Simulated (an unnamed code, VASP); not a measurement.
**Mg8HBr15 (a cell with a defect): VASP beside the unnamed code**

```
Mg H Br
1.0
     7.62000    0.00000    0.00000
    -3.81000    6.59911    0.00000
     0.00000    0.00000   12.52000
Mg H Br
8 1 15
Direct
  0.00000 0.00000 0.00000
  0.00000 0.00000 0.50000
  0.00000 0.50000 0.00000
  0.00000 0.50000 0.50000
  0.50000 0.00000 0.00000
  0.50000 0.00000 0.50000
  0.50000 0.50000 0.00000
  0.50000 0.50000 0.50000
  0.16667 0.33333 0.12500
  0.16667 0.33333 0.62500
  0.16667 0.83333 0.12500
  0.16667 0.83333 0.62500
  0.66667 0.33333 0.12500
  0.66667 0.33333 0.62500
  0.66667 0.83333 0.12500
  0.66667 0.83333 0.62500
  0.33333 0.16667 0.37500
  0.33333 0.16667 0.87500
  0.33333 0.66667 0.37500
  0.33333 0.66667 0.87500
  0.83333 0.16667 0.37500
  0.83333 0.16667 0.87500
  0.83333 0.66667 0.37500
  0.83333 0.66667 0.87500
```

Alike in both runs: task electric field gradients; functional PBE; k mesh 3 × 3 × 2; occupations fermi-dirac, width 0.01 eV; no spin polarisation.

```csv
,VASP,unnamed code
version,VASP 6.6.1,unnamed code
potentials or method,"VASP PAW PBE potentials, release 64 (Mg, H, Br)","plane-wave PAW, scalar-relativistic"
plane-wave cutoff (eV),520,420
valence electrons in the cell,122,186
```

|  | VASP | unnamed code | unnamed code less VASP |
| --- | --- | --- | --- |
| gap on the k mesh at the Fermi level (eV) | 3.39 | 3.40 | +0.008 |
| pressure (GPa) | -0.1 | 0.0 | +0.12 |
| largest component of the traceless stress (GPa) | 0.67 | 0.68 | +0.007 |
| rms of the force components (eV/Å) | 0.257 | 0.253 | -0.0043 |
| Vzz of the field gradient on the site that differs most (V/Å²) | 0.3 | -0.1 | -0.44 |

Atom by atom the forces differ by 0.007 eV/Å (rms over components). The functional is the same, so the differences come from potentials, cutoffs and numerics. The two sets of potentials don't hold the same shells in valence.

Caveats: the cell's inner coordinates are idealised or old, which leaves forces on the atoms. As with any semilocal functional, this PBE gap is likely too small.

Run times:

|  | VASP | unnamed code |
| --- | --- | --- |
| wall time | not given | 49 s |
| run on | 1 core | 1 thread |
| processor | AMD EPYC 7R43 (Zen 3) | Arm Neoverse V2 |
| launch command | `mpirun -np 1 vasp_std > vasp.out` | `dft run input.yaml --threads 1 --pin off --max-ram 3072MiB --backend cpu --events-out ev --progress --plain --runs-dir out` |

Each time is that of a single run on a shared host, so it is rough. A time includes anything else that the run computed. The unnamed code was a development build.
